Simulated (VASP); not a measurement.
# Sb3Au (P4/mmm) in VASP: further runs

The runs below take Sb3Au through single point, with PBEsol.

Program: VASP 6.6.1. These are calculated values, not measurements. Logs are shortened: lines on timing, memory, paths and dates and some standing lists are left out, and cuts for length are marked.

### 1 The cell of the first run

It takes space group P4/mmm (No. 123, tetragonal). The conventional cell has a = 3.063 Å, b = 3.063 Å, c = 11.815 Å, α = 90.00°, β = 90.00°, γ = 90.00°. Sb (site symmetry 4mm) has 1 Au at 2.73 Å and 5 Sb at 3.06 to 3.18 Å within 3.6 Å. Within 4.0 Å of Sb (site symmetry 4/mmm) lie 6 Sb at 3.06 to 3.18 Å. Within 3.6 Å of Au (site symmetry 4/mmm) lie 2 Sb at 2.73 Å and 4 Au at 3.06 Å.

### 2 Single point, PBEsol

Contents of INCAR:

```
SYSTEM = Sb3Au
PREC = Accurate
ENCUT = 500
EDIFF = 1E-6
ISMEAR = 1
SIGMA = 0.1
LREAL = .False.
LASPH = .True.
NELM = 120
ALGO = Normal
ISIF = 2
LWAVE = .False.
LCHARG = .False.
GGA = PS
NBANDS = 21
GGA_COMPAT = .False.
```

Contents of KPOINTS:

```
Automatic mesh
0
Gamma
  8 8 3
  0 0 0
```

Contents of POSCAR:

```
Sb3Au
1.0
    3.0631950000      0.0000000000      0.0000000000
    0.0000000000      3.0631950000      0.0000000000
    0.0000000000      0.0000000000     11.8151350000
Sb Au
3 1
Direct
    0.0000000000      0.0000000000      0.2312210000
    0.0000000000      0.0000000000      0.7687790000
    0.0000000000      0.0000000000      0.5000000000
    0.0000000000      0.0000000000      0.0000000000
```

Potentials or basis: VASP PAW PBE potentials, release 64 (Sb, Au).

Command:

```console
$ cat potpaw_PBE.64/Sb/POTCAR potpaw_PBE.64/Au/POTCAR > POTCAR
$ mpirun -np 1 vasp_std > vasp.out
```

OUTCAR:

```text
SYSTEM = Sb3Au
   PREC = Accurate
   ENCUT = 500
   EDIFF = 1E-6
   ISMEAR = 1
   LREAL = .False.
   LASPH = .True.
   NELM = 120
   ISIF = 2
   GGA = PS

 ion  position               nearest neighbor table
   1  0.000  0.000  0.231-   4 2.73   3 3.18
   2  0.000  0.000  0.769-   4 2.73   3 3.18
   3  0.000  0.000  0.500-   1 3.18   2 3.18
   4  0.000  0.000  0.000-   1 2.73   2 2.73

  LATTYP: Found a simple tetragonal cell.
 ALAT       =     3.0631950000
 C/A-ratio  =     3.8571279334

  Lattice vectors:

 A1 = (   3.0631950000,   0.0000000000,   0.0000000000)
 A2 = (   0.0000000000,   3.0631950000,   0.0000000000)
 A3 = (   0.0000000000,   0.0000000000,  11.8151350000)

Analysis of symmetry for initial positions (statically):
=====================================================================
 Subroutine PRICEL returns:
 Original cell was already a primitive cell.

 Routine SETGRP: Setting up the symmetry group for a
 simple tetragonal supercell.

 Subroutine GETGRP returns: Found 16 space group operations
 (whereof 16 operations were pure point group operations)
 out of a pool of 16 trial point group operations.

The static configuration has the point symmetry D_4h.

Analysis of symmetry for dynamics (positions and initial velocities):
=====================================================================
 Subroutine PRICEL returns:
 Original cell was already a primitive cell.

 Routine SETGRP: Setting up the symmetry group for a
 simple tetragonal supercell.

 Subroutine GETGRP returns: Found 16 space group operations
 (whereof 16 operations were pure point group operations)
 out of a pool of 16 trial point group operations.

The dynamic configuration has the point symmetry D_4h.

 Subroutine INISYM returns: Found 16 space group operations
 (whereof 16 operations are pure point group operations),
 and found     1 'primitive' translations

----------------------------------------------------------------------------------------

                                     Primitive cell

  volume of cell :     110.8633

  direct lattice vectors                    reciprocal lattice vectors
     3.063195000  0.000000000  0.000000000     0.326456527  0.000000000  0.000000000
     0.000000000  3.063195000  0.000000000     0.000000000  0.326456527  0.000000000
     0.000000000  0.000000000 11.815135000     0.000000000  0.000000000  0.084637205
[... 87 lines left out ...]
   NELM   =    120;   NELMIN=  2; NELMDL= -5     # of ELM steps
   EDIFF  = 0.1E-05   stopping-criterion for ELM
   LREAL  =      F    real-space projection
   EDIFFG = 0.1E-04   stopping-criterion for IOM
   NSW    =      0    number of steps for IOM
   IBRION =     -1    ionic relax: 0-MD 1-quasi-New 2-CG
   NFREE  =      0    steps in history (QN), initial steepest desc. (CG)
   ISIF   =      2    stress and relaxation
   ISYM   =      2    0-nonsym 1-usesym 2-fastsym
   POTIM  = 0.5000    time-step for ionic-motion
   TEBEG  =    0.0;   TEEND  =   0.0 temperature during run
   PSTRESS=    0.0 pullay stress
   NELECT =      26.0000    total number of electrons
   NUPDOWN=      -1.0000    fix difference up-down
   EMIN   =  10.00;   EMAX   =-10.00  energy-range for DOS
   EFERMI =   0.00;   METHOD = LEGACY
   ISMEAR =     1;   SIGMA  =   0.10  broadening in eV -4-tet -1-fermi 0-gaus
   EFERMI_NEDOS =   21; number of points for ismear=-14 and -15
   IALGO  =     38    algorithm
   IMIX   =      4    mixing-type and parameters
     AMIX     =   0.40;   BMIX     =  1.00
     AMIX_MAG =   1.60;   BMIX_MAG =  1.00
  volume/ion in A,a.u.               =      27.72       187.04
  Fermi-wavevector in a.u.,A,eV,Ry     =   1.009570  1.907811 13.867499  1.019232
  Thomas-Fermi vector in A             =   2.142507
   LORBIT       =      0    0 simple, 1 ext, 2 COOP (PROOUT), +10 PAW based schemes
   GGA     = PS    functional components
   LHFCALC =     F    Hartree Fock is set to
   AEXX    =    0.0000 exact exchange contribution
   IVDW    =     0    specifies the selected vdW correction
   LEPSILON=     F    determine dielectric tensor
   LRPA    =     F    only Hartree local field effects (RPA)
 non-spin polarized calculation
 Methfessel and Paxton  Order N= 1 SIGMA  =   0.10
  energy-cutoff  :      500.00
  volume of cell :      110.86
 maximum number of plane-waves:      2843
 NGX is ok and might be reduce to    24
   NGX = 11   NGY = 11   NGZ = 43

 number of electron      25.9999998 magnetization

 Free energy of the ion-electron system (eV)
  ---------------------------------------------------
  ext. energy  EPLUGINS =         0.00000000
  ---------------------------------------------------
  free energy    TOTEN  =       -17.19232856 eV

  energy without entropy =      -17.19178035  energy(sigma->0) =      -17.19214582

 E-fermi :   6.7528     XC(G=0): -10.0721

 val. band max:        6.7251888404   @ k =   0.2500   0.1250   0.0000
 cond. band min:       6.7943613928   @ k =   0.3750   0.0000   0.3333
 fundamental gap:      0.0691725524
 Fermi energy:         6.7527725429

 k-point     1 :       0.0000    0.0000    0.0000
  band No.  band energies     occupation
      1      -5.5323      2.00000
      2      -4.7844      2.00000
      3      -4.1965      2.00000
      4       1.0610      2.00000
      5       1.7890      2.00000
      6       1.9354      2.00000
[... 565 lines left out ...]
     20      12.2531      0.00000
     21      12.5410      0.00000

 [... further k-points ...]

------------------------ aborting loop because EDIFF is reached ----------------------------------------

  FORCE on cell =-STRESS in cart. coord.  units (eV):
  Direction    XX          YY          ZZ          XY          YZ          ZX
  --------------------------------------------------------------------------------------
  -------------------------------------------------------------------------------------
  Total       -1.8562231     -1.8562231     -3.0774697      0.0000000     -0.0000000      0.0000000
  in kB      -26.8258057    -26.8258057    -44.4750438      0.0000000     -0.0000000      0.0000000
  external PRESSURE =     -32.7088851 kB  Pullay stress =       0.0000000 kB

 VOLUME and BASIS-vectors are now :
 -----------------------------------------------------------------------------
  energy-cutoff  :      500.00
  volume of cell :      110.86
      direct lattice vectors                 reciprocal lattice vectors
     3.063195000  0.000000000  0.000000000     0.326456527  0.000000000  0.000000000
     0.000000000  3.063195000  0.000000000     0.000000000  0.326456527  0.000000000
     0.000000000  0.000000000 11.815135000     0.000000000  0.000000000  0.084637205

 POSITION                                       TOTAL-FORCE (eV/Angst)
 -----------------------------------------------------------------------------------
      0.00000      0.00000      2.73191         0.000000      0.000000     -0.106422
      0.00000      0.00000      9.08323        -0.000000     -0.000000      0.106422
      0.00000      0.00000      5.90757         0.000000     -0.000000      0.000000
      0.00000      0.00000      0.00000         0.000000     -0.000000      0.000000
 -----------------------------------------------------------------------------------
    total drift:                                0.000000     -0.000000     -0.000000

  FREE ENERGIE OF THE ION-ELECTRON SYSTEM (eV)
  ---------------------------------------------------
  free  energy   TOTEN  =       -17.1923285591 eV

  energy  without entropy=      -17.1917803452  energy(sigma->0) =      -17.19214582
```

OSZICAR:

```text
N       E                     dE             d eps       ncg     rms          rms(c)
DAV:   1     0.121919948581E+03    0.12192E+03   -0.95049E+03  1260   0.983E+02
DAV:   2    -0.107985356811E+02   -0.13272E+03   -0.12748E+03  1592   0.181E+02
DAV:   3    -0.175044150477E+02   -0.67059E+01   -0.65371E+01  1553   0.432E+01
DAV:   4    -0.175927572230E+02   -0.88342E-01   -0.88288E-01  1433   0.501E+00
DAV:   5    -0.175938522967E+02   -0.10951E-02   -0.10950E-02  1515   0.648E-01    0.605E+00
DAV:   6    -0.172853672439E+02    0.30849E+00   -0.28003E+00  1369   0.123E+01    0.486E+00
DAV:   7    -0.172023704740E+02    0.82997E-01   -0.33368E-01  1399   0.423E+00    0.292E+00
DAV:   8    -0.171958084444E+02    0.65620E-02   -0.71593E-02  1379   0.157E+00    0.469E-01
DAV:   9    -0.171924032748E+02    0.34052E-02   -0.20250E-02  1377   0.114E+00    0.212E-01
DAV:  10    -0.171923475473E+02    0.55728E-04   -0.11388E-03  1465   0.189E-01    0.115E-01
DAV:  11    -0.171923330333E+02    0.14514E-04   -0.25344E-04  1398   0.980E-02    0.266E-02
DAV:  12    -0.171923283912E+02    0.46421E-05   -0.15253E-05  1433   0.261E-02    0.112E-02
DAV:  13    -0.171923285591E+02   -0.16798E-06   -0.43148E-06  1360   0.153E-02
   1 F= -.17192329E+02 E0= -.17192146E+02  d E =-.548214E-03
```

stdout:

```text
POSCAR found type information on POSCAR SbAu
 POSCAR found :  2 types and       4 ions
 scaLAPACK will be used
 -----------------------------------------------------------------------------
|                                                                             |
|                                                                             |
|     You enforced a specific xc type in the INCAR file but a different       |
|     I HOPE YOU KNOW WHAT YOU ARE DOING!                                     |
|                                                                             |
 -----------------------------------------------------------------------------

 LDA part: xc-table for (Slater+PW92), standard interpolation
 POSCAR, INCAR and KPOINTS ok, starting setup
 FFT: planning ... GRIDC
 FFT: planning ... GRID_SOFT
 FFT: planning ... GRID
 WAVECAR not read
 entering main loop
```

It took 79 s on 1 thread of Intel Xeon 8481C, shared host; peak memory 0.24 GiB.

Results:

```
Free energy            : -17.1923 eV
Pressure               : -3.3 GPa
Largest force          : 0.106 eV/Å
Band gap on the k mesh : zero (bands 13 and 14 overlap by 5.40 eV)
```

Forces in eV/Å, atoms in the order of the input:
```
Sb   0.000  0.000 -0.106
Sb   0.000  0.000  0.106
Sb   0.000  0.000  0.000
Au   0.000  0.000  0.000
```

Caveat: the cell stands under tension; the PAW data sets were made with another functional, which shifts forces and pressure a little; spin-orbit coupling is left out, which moves the levels of the heavy elements.

### 3 Single point, PBEsol

Contents of INCAR:

```
PREC = Accurate ; ENCUT = 500
EDIFF = 1E-6 ; ISMEAR = 1
SIGMA = 0.1 ; LREAL = False
LASPH = True ; NELM = 120
ALGO = Normal ; ISIF = 2
LWAVE = False ; LCHARG = False
GGA = PS ; NBANDS = 21
GGA_COMPAT = False
```

Contents of KPOINTS:

```
regular mesh
0
Gamma
  8 8 3
```

POSCAR is that of step 2.

Potentials or basis: VASP PAW PBE potentials, release 64 (Sb, Au).

Command:

```console
$ cat potpaw_PBE.64/Sb/POTCAR potpaw_PBE.64/Au/POTCAR > POTCAR
$ mpirun -np 1 vasp_std > vasp.out
```

Run time: 32 s. Hardware: 1 thread of Intel Xeon (Emerald Rapids), shared host; peak memory 0.25 GiB.

The run converged. Its results:

| Quantity | Value |
| --- | --- |
| Free energy | -17.1923 eV |
| Pressure | -3.3 GPa |
| Largest force | 0.106 eV/Å |
| Band gap on the k mesh | zero (bands 13 and 14 overlap by 5.40 eV) |

Forces on the atoms (eV/Å):
```
Sb   0.000  0.000 -0.106
Sb   0.000  0.000  0.106
Sb   0.000  0.000  0.000
Au   0.000  0.000  0.000
```

Stress tensor (GPa, compression positive):
```
-2.68  0.00  0.00
 0.00 -2.68  0.00
 0.00  0.00 -4.45
```

Levels at points of the mesh, in eV from the Fermi level:
```
           k point  band 9  band 10  band 11  band 12  band 13  band 14  band 15  band 16  band 17  band 18
(0.00, 0.00, 0.00)   -3.07    -2.23    -0.20     1.08     3.76     3.76     4.59     4.59     4.97     4.97
(0.50, 0.00, 0.00)   -3.50    -2.98    -2.95    -2.74    -0.36     0.90     2.16     3.08     3.83     5.92
(0.50, 0.50, 0.00)   -2.90    -2.17    -2.17    -2.14    -2.14    -1.58    -0.63     1.86     2.42     3.12
```

Caveat: the cell stands under tension; the PAW data sets were made with another functional, which shifts forces and pressure a little; spin-orbit coupling is left out, which moves the levels of the heavy elements.

The gap in the log of VASP goes by the Fermi energy; the results here count the filled bands.